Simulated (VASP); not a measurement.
Level of theory: HSE06 screened hybrid, VASP's PBE PAW potentials (set 64) (plane waves; VASP). For the first row: Settings: 520 eV cut-off, 10×10×10 Γ-centred mesh, Gaussian smearing of 0.050 eV, potentials B N.

| system | energy (eV/atom) |
|---|---|
| BN (zinc blende) | -10.1820 |
| B atom | -1.2267 |
| N atom | -5.4671 |

Atoms are spin-polarised in a large box without symmetry, with the spin fixed by Hund's rule, and may not be in the lowest state of each functional; no zero-point energy is added.

Question: What is the cohesive energy per atom of BN?

Answer: The references average (1×(-1.2267) + 1×(-5.4671))/2 = -3.3469 eV, so the cohesive energy is -3.3469 − (-10.1820) = 6.835 eV/atom. Measured: 6.760 eV/atom at 0 K (as given by Daniel Mejia-Rodriguez et al., Physical Review B (2018), arXiv:1807.09216; static lattice: zero-point vibration energy added).

The cell's shape comes from a PBE relaxation.
